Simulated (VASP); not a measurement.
Here is a VASP 6.6.1 calculation.

Contents of POSCAR:

```
Si
1.0
    0.0000000000      2.7218511865      2.7218511865
    2.7218511865      0.0000000000      2.7218511865
    2.7218511865      2.7218511865      0.0000000000
Si
2
Direct
    0.5000000000      0.5000000000      0.5000000000
    0.7500000000      0.7500000000      0.7500000000
```

INCAR.step1

```
PREC = Accurate ; ENCUT = 520
EDIFF = 1E-5 ; ISMEAR = -1
SIGMA = 0.05 ; LREAL = False
LASPH = True ; NELM = 80
ALGO = Normal ; ISIF = 2
LWAVE = True ; LCHARG = False
GGA = PE ; NBANDS = 11
```

File INCAR.step2:

```
PREC = Accurate ; ENCUT = 520
EDIFF = 1E-6 ; ISMEAR = -1
SIGMA = 0.05 ; LREAL = False
LASPH = True ; NELM = 80
ALGO = Normal ; ISIF = 2
LWAVE = False ; LCHARG = False
GGA = PE ; LHFCALC = True
AEXX = 0.25 ; PRECFOCK = Normal
ISTART = 1 ; NBANDS = 11
```

Contents of KPOINTS:

```
Automatic mesh
0
Gamma
  4 4 4
```

Potentials or basis: VASP PAW PBE potentials, release 64 (Si).

The run is started by

```bash
$ cat potpaw_PBE.64/Si/POTCAR > POTCAR
$ cp INCAR.step1 INCAR
$ mpirun -np 1 vasp_std > vasp.out
$ cp INCAR.step2 INCAR
$ mpirun -np 1 vasp_std > vasp.out
```

Question: Predict the pressure.

Answer: -0.2 GPa.

Question: What does it give for the band gap on the k mesh?

Answer: 2.07 eV, indirect (least direct gap 4.09 eV).

Caveat: the k mesh is coarse (spacing up to 0.50 Å⁻¹), so the values aren't converged, least of all with exact exchange; the PAW data sets were made with another functional, which shifts forces and pressure a little. A k mesh can miss the band edges.

Cost: the PBE0 single point behind this (2 atoms in its input) took 39 s of wall time on one MPI rank of Intel Xeon 6975P-C (Granite Rapids). The host was shared with other jobs.
